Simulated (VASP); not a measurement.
# In2Bi (mp) (P6_3/mmc) in VASP: single point with PBEsol

Aim: the single point of In2Bi (mp) with PBEsol.

All numbers are computed with VASP 6.6.1; they aren't measurements. Logs are shortened: lines on timing, memory, paths and dates and some standing lists are left out, and cuts for length are marked.

## Step 1: The structure

Symmetry: P6_3/mmc, No. 194, hexagonal system. Conventional cell: a = 5.476 Å, b = 5.476 Å, c = 6.540 Å, α = 90.00°, β = 90.00°, γ = 120.00°. Around In (site symmetry -3m) lie 8 In at 3.27 to 3.56 Å and 6 Bi at 3.56 Å. Around In (site symmetry -6m2) lie 5 Bi at 3.16 to 3.27 Å and 6 In at 3.56 Å. Bi (site symmetry -6m2) has 11 In at 3.16 to 3.56 Å as nearest neighbours.

## Step 2: Single point, PBEsol

File INCAR:

```
ALGO = Fast
EDIFF = 1E-6
ENCUT = 520
GGA = PS
ISIF = 2
ISMEAR = 0
LASPH = T
LCHARG = T
LELF = T
LREAL = F
LVHAR = T
LWAVE = F
NBANDS = 50
NELM = 100
PREC = Accurate
SIGMA = 0.1
```

File KPOINTS:

```
k-points
0
Gamma
  6 6 4
```

File POSCAR:

```
In2Bi
1.0
    5.4760000000      0.0000000000      0.0000000000
   -2.7380000000      4.7423551111      0.0000000000
    0.0000000000      0.0000000000      6.5400000000
In Bi
4 2
Direct
    0.0000000000      0.0000000000      0.0000000000
    0.0000000000      0.0000000000      0.5000000000
    0.3333333333      0.6666666667      0.7500000000
    0.6666666667      0.3333333333      0.2500000000
    0.3333333333      0.6666666667      0.2500000000
    0.6666666667      0.3333333333      0.7500000000
```

Potentials or basis: VASP PAW PBE potentials, release 64 (In_d, Bi_d).

Command:

```console
cat potpaw_PBE.64/In_d/POTCAR potpaw_PBE.64/Bi_d/POTCAR > POTCAR
mpirun -np 1 vasp_std > vasp.out
```

OUTCAR:

```text
EDIFF = 1E-6
   ENCUT = 520
   GGA = PS
   ISIF = 2
   ISMEAR = 0
   LASPH = T
   LREAL = F
   NELM = 100
   PREC = Accurate

 ion  position               nearest neighbor table
   1  0.000  0.000  0.000-   2 3.27   2 3.27   4 3.56   5 3.56   6 3.56   3 3.56   3 3.56   5 3.56
                             4 3.56   6 3.56   4 3.56   6 3.56   3 3.56   5 3.56
   2  0.000  0.000  0.500-   1 3.27   1 3.27   4 3.56   5 3.56   6 3.56   3 3.56   3 3.56   5 3.56
                             4 3.56   6 3.56   4 3.56   6 3.56   3 3.56   5 3.56
   3  0.333  0.667  0.750-   6 3.16   6 3.16   6 3.16   5 3.27   5 3.27   1 3.56   2 3.56   2 3.56
                             1 3.56   2 3.56   1 3.56
   4  0.667  0.333  0.250-   5 3.16   5 3.16   5 3.16   6 3.27   6 3.27   1 3.56   2 3.56   1 3.56
                             2 3.56   1 3.56   2 3.56
   5  0.333  0.667  0.250-   4 3.16   4 3.16   4 3.16   3 3.27   3 3.27   1 3.56   2 3.56   2 3.56
                             1 3.56   2 3.56   1 3.56
   6  0.667  0.333  0.750-   3 3.16   3 3.16   3 3.16   4 3.27   4 3.27   1 3.56   2 3.56   1 3.56
                             2 3.56   1 3.56   2 3.56

  LATTYP: Found a hexagonal cell.
 ALAT       =     5.4760000000
 C/A-ratio  =     1.1943024105

  Lattice vectors:

 A1 = (   5.4760000000,   0.0000000000,   0.0000000000)
 A2 = (  -2.7380000000,   4.7423551111,   0.0000000000)
 A3 = (   0.0000000000,   0.0000000000,   6.5400000000)

Analysis of symmetry for initial positions (statically):
=====================================================================
 Subroutine PRICEL returns:
 Original cell was already a primitive cell.

 Routine SETGRP: Setting up the symmetry group for a
 hexagonal supercell.

 Subroutine GETGRP returns: Found 24 space group operations
 (whereof 12 operations were pure point group operations)
 out of a pool of 24 trial point group operations.

The static configuration has the point symmetry D_3d.
 The point group associated with its full space group is D_6h.

Analysis of symmetry for dynamics (positions and initial velocities):
=====================================================================
 Subroutine PRICEL returns:
 Original cell was already a primitive cell.

 Routine SETGRP: Setting up the symmetry group for a
 hexagonal supercell.

 Subroutine GETGRP returns: Found 24 space group operations
 (whereof 12 operations were pure point group operations)
 out of a pool of 24 trial point group operations.

The dynamic configuration has the point symmetry D_3d.
 The point group associated with its full space group is D_6h.

 Subroutine INISYM returns: Found 24 space group operations
 (whereof 12 operations are pure point group operations),
 and found     1 'primitive' translations

----------------------------------------------------------------------------------------

                                     Primitive cell

  volume of cell :     169.8382

  direct lattice vectors                    reciprocal lattice vectors
     5.476000000  0.000000000  0.000000000     0.182615047  0.105432847  0.000000000
    -2.738000000  4.742355111  0.000000000     0.000000000  0.210865694  0.000000000
     0.000000000  0.000000000  6.540000000     0.000000000  0.000000000  0.152905199

  length of vectors
     5.476000000  5.476000000  6.540000000     0.210865694  0.210865694  0.152905199

  position of ions in fractional coordinates (direct lattice)
     0.000000000  0.000000000  0.000000000
     0.000000000  0.000000000  0.500000000
     0.333333333  0.666666667  0.750000000
     0.666666667  0.333333333  0.250000000
     0.333333333  0.666666667  0.250000000
     0.666666667  0.333333333  0.750000000

  ion indices of the primitive-cell ions
   primitive index   ion index
                 1           1
                 2           2
                 3           3
                 4           4
                 5           5
                 6           6

----------------------------------------------------------------------------------------

 KPOINTS: k-points

Automatic generation of k-mesh.
 Grid dimensions read from file:
 generate k-points for:    6    6    4

 Generating k-lattice:

  Cartesian coordinates                     Fractional coordinates (reciprocal lattice)
     0.030435841  0.017572141  0.000000000     0.166666667  0.000000000  0.000000000
     0.000000000  0.035144282  0.000000000     0.000000000  0.166666667  0.000000000
     0.000000000  0.000000000  0.038226300     0.000000000  0.000000000  0.250000000

  Length of vectors
     0.035144282  0.035144282  0.038226300

  Shift w.r.t. Gamma in fractional coordinates (k-lattice)
     0.000000000  0.000000000  0.000000000

 Subroutine IBZKPT returns following result:
 ===========================================

 Found     21 irreducible k-points:

 Following reciprocal coordinates:
            Coordinates               Weight
  0.000000  0.000000  0.000000      1.000000
  0.166667  0.000000  0.000000      6.000000
  0.333333  0.000000  0.000000      6.000000
  0.500000  0.000000  0.000000      3.000000
  0.166667  0.166667  0.000000      6.000000
  0.333333  0.166667  0.000000     12.000000
[... 13 lines left out ...]
  0.333333  0.166667  0.500000     12.000000
  0.333333  0.333333  0.500000      2.000000
   k-points           NKPTS =     21   k-points in BZ     NKDIM =     21   number of bands    NBANDS=     50
   number of dos      NEDOS =    301   number of ions     NIONS =      6
   total plane-waves  NPLWV =  88200
   dimension x,y,z NGX =    42 NGY =   42 NGZ =   50
   dimension x,y,z NGXF=    84 NGYF=   84 NGZF=  100
   ions per type =               4   2
   NGX,Y,Z   is equivalent  to a cutoff of  12.75, 12.75, 12.71 a.u.
   NGXF,Y,Z  is equivalent  to a cutoff of  25.50, 25.50, 25.42 a.u.
 SYSTEM =  unknown system
   PREC   = accura    normal or accurate (medium, high low for compatibility)
   ISTART =      0    job   : 0-new  1-cont  2-samecut
   ICHARG =      2    charge: 1-file 2-atom 10-const
   ISPIN  =      1    spin polarized calculation?
   LNONCOLLINEAR =      F non collinear calculations
   LSORBIT =      F    spin-orbit coupling
   LASPH  =      T    aspherical Exc in radial PAW
   ENCUT  =  520.0 eV  38.22 Ry    6.18 a.u.  10.18 10.18 12.16*2*pi/ulx,y,z
   NELM   =    100;   NELMIN=  2; NELMDL= -5     # of ELM steps
   EDIFF  = 0.1E-05   stopping-criterion for ELM
   LREAL  =      F    real-space projection
   EDIFFG = 0.1E-04   stopping-criterion for IOM
   NSW    =      0    number of steps for IOM
   IBRION =     -1    ionic relax: 0-MD 1-quasi-New 2-CG
   NFREE  =      0    steps in history (QN), initial steepest desc. (CG)
   ISIF   =      2    stress and relaxation
   ISYM   =      2    0-nonsym 1-usesym 2-fastsym
   POTIM  = 0.5000    time-step for ionic-motion
   TEBEG  =    0.0;   TEEND  =   0.0 temperature during run
   PSTRESS=    0.0 pullay stress
   NELECT =      82.0000    total number of electrons
   NUPDOWN=      -1.0000    fix difference up-down
   EMIN   =  10.00;   EMAX   =-10.00  energy-range for DOS
   EFERMI =   0.00;   METHOD = LEGACY
   ISMEAR =     0;   SIGMA  =   0.10  broadening in eV -4-tet -1-fermi 0-gaus
   EFERMI_NEDOS =   21; number of points for ismear=-14 and -15
   IALGO  =     68    algorithm
   IMIX   =      4    mixing-type and parameters
     AMIX     =   0.40;   BMIX     =  1.00
     AMIX_MAG =   1.60;   BMIX_MAG =  1.00
  volume/ion in A,a.u.               =      28.31       191.02
  Fermi-wavevector in a.u.,A,eV,Ry     =   1.284304  2.426982 22.441935  1.649436
  Thomas-Fermi vector in A             =   2.416505
   LORBIT       =      0    0 simple, 1 ext, 2 COOP (PROOUT), +10 PAW based schemes
   GGA     = PS    functional components
   LHFCALC =     F    Hartree Fock is set to
   AEXX    =    0.0000 exact exchange contribution
   IVDW    =     0    specifies the selected vdW correction
   LEPSILON=     F    determine dielectric tensor
   LRPA    =     F    only Hartree local field effects (RPA)
 non-spin polarized calculation
 RMM-DIIS sequential band-by-band and
 Gauss-broadening in eV      SIGMA  =   0.10
  energy-cutoff  :      520.00
  volume of cell :      169.84
 maximum number of plane-waves:      4590
 NGX is ok and might be reduce to    42
   NGX = 21   NGY = 21   NGZ = 25

 number of electron      82.0000043 magnetization

 Free energy of the ion-electron system (eV)
  ---------------------------------------------------
  ext. energy  EPLUGINS =         0.00000000
  ---------------------------------------------------
  free energy    TOTEN  =       -20.41900910 eV

  energy without entropy =      -20.39320752  energy(sigma->0) =      -20.40610831

 E-fermi :   7.1302     XC(G=0): -10.3144

 val. band max:        7.1010352378   @ k =   0.1667   0.1667   0.5000
 cond. band min:       7.1534543765   @ k =   0.3333   0.3333   0.5000
 fundamental gap:      0.0524191388
 Fermi energy:         7.1301673834

 k-point     1 :       0.0000    0.0000    0.0000
  band No.  band energies     occupation
      1     -15.3411      2.00000
      2     -15.3411      2.00000
      3     -15.3407      2.00000
      4     -15.3407      2.00000
      5     -15.3209      2.00000
      6     -15.3177      2.00000
[... 42 lines left out ...]
     49       9.8948      0.00000
     50      11.4503      0.00000

 k-point     2 :       0.1667    0.0000    0.0000
  band No.  band energies     occupation
      1     -15.3419      2.00000
      2     -15.3414      2.00000
      3     -15.3407      2.00000
      4     -15.3402      2.00000
      5     -15.3204      2.00000
      6     -15.3176      2.00000
[... 42 lines left out ...]
     49      11.1141      0.00000
     50      11.5674      0.00000

 k-point     3 :       0.3333    0.0000    0.0000
  band No.  band energies     occupation
      1     -15.3432      2.00000
      2     -15.3416      2.00000
      3     -15.3408      2.00000
      4     -15.3396      2.00000
      5     -15.3193      2.00000
      6     -15.3175      2.00000
[... 943 lines left out ...]
     49      11.5019      0.00000
     50      11.5026      0.00000

 k-point    21 :       0.3333    0.3333    0.5000
  band No.  band energies     occupation
      1     -15.3416      2.00000
      2     -15.3416      2.00000
      3     -15.3411      2.00000
      4     -15.3411      2.00000
      5     -15.3174      2.00000
      6     -15.3174      2.00000
[... 42 lines left out ...]
     49      12.6909      0.00000
     50      12.7265      0.00000

------------------------ aborting loop because EDIFF is reached ----------------------------------------

  FORCE on cell =-STRESS in cart. coord.  units (eV):
  Direction    XX          YY          ZZ          XY          YZ          ZX
  --------------------------------------------------------------------------------------
  -------------------------------------------------------------------------------------
  Total       -0.8093092     -0.8093092     -0.1582469     -0.0000000      0.0000000      0.0000000
  in kB       -7.6346617     -7.6346617     -1.4928306     -0.0000000      0.0000000      0.0000000
  external PRESSURE =      -5.5873846 kB  Pullay stress =       0.0000000 kB

 VOLUME and BASIS-vectors are now :
 -----------------------------------------------------------------------------
  energy-cutoff  :      520.00
  volume of cell :      169.84
      direct lattice vectors                 reciprocal lattice vectors
     5.476000000  0.000000000  0.000000000     0.182615047  0.105432847  0.000000000
    -2.738000000  4.742355111  0.000000000     0.000000000  0.210865694  0.000000000
     0.000000000  0.000000000  6.540000000     0.000000000  0.000000000  0.152905199

 POSITION                                       TOTAL-FORCE (eV/Angst)
 -----------------------------------------------------------------------------------
      0.00000      0.00000      0.00000         0.000000      0.000000      0.000000
      0.00000      0.00000      3.27000         0.000000      0.000000      0.000000
     -0.00000      3.16157      4.90500         0.000000     -0.000000     -0.000000
      2.73800      1.58079      1.63500        -0.000000      0.000000      0.000000
     -0.00000      3.16157      1.63500        -0.000000      0.000000     -0.000000
      2.73800      1.58079      4.90500         0.000000      0.000000      0.000000
 -----------------------------------------------------------------------------------
    total drift:                               -0.000000     -0.000000     -0.000000

  FREE ENERGIE OF THE ION-ELECTRON SYSTEM (eV)
  ---------------------------------------------------
  free  energy   TOTEN  =       -20.4190091031 eV

  energy  without entropy=      -20.3932075203  energy(sigma->0) =      -20.40610831
```

Run time: 4.1 min. Hardware: 1 thread of AMD EPYC 7R13 (Zen 3), shared host; peak memory 0.32 GiB.

What came out:

| Property | Result |
| --- | --- |
| Free energy | -20.4190 eV |
| Pressure | -0.6 GPa |
| Band gap on the k mesh | none (metal or under the smearing width) |

Caveat: the PAW data sets were made with another functional, which shifts forces and pressure a little; spin-orbit coupling is left out, which moves the levels of the heavy elements.
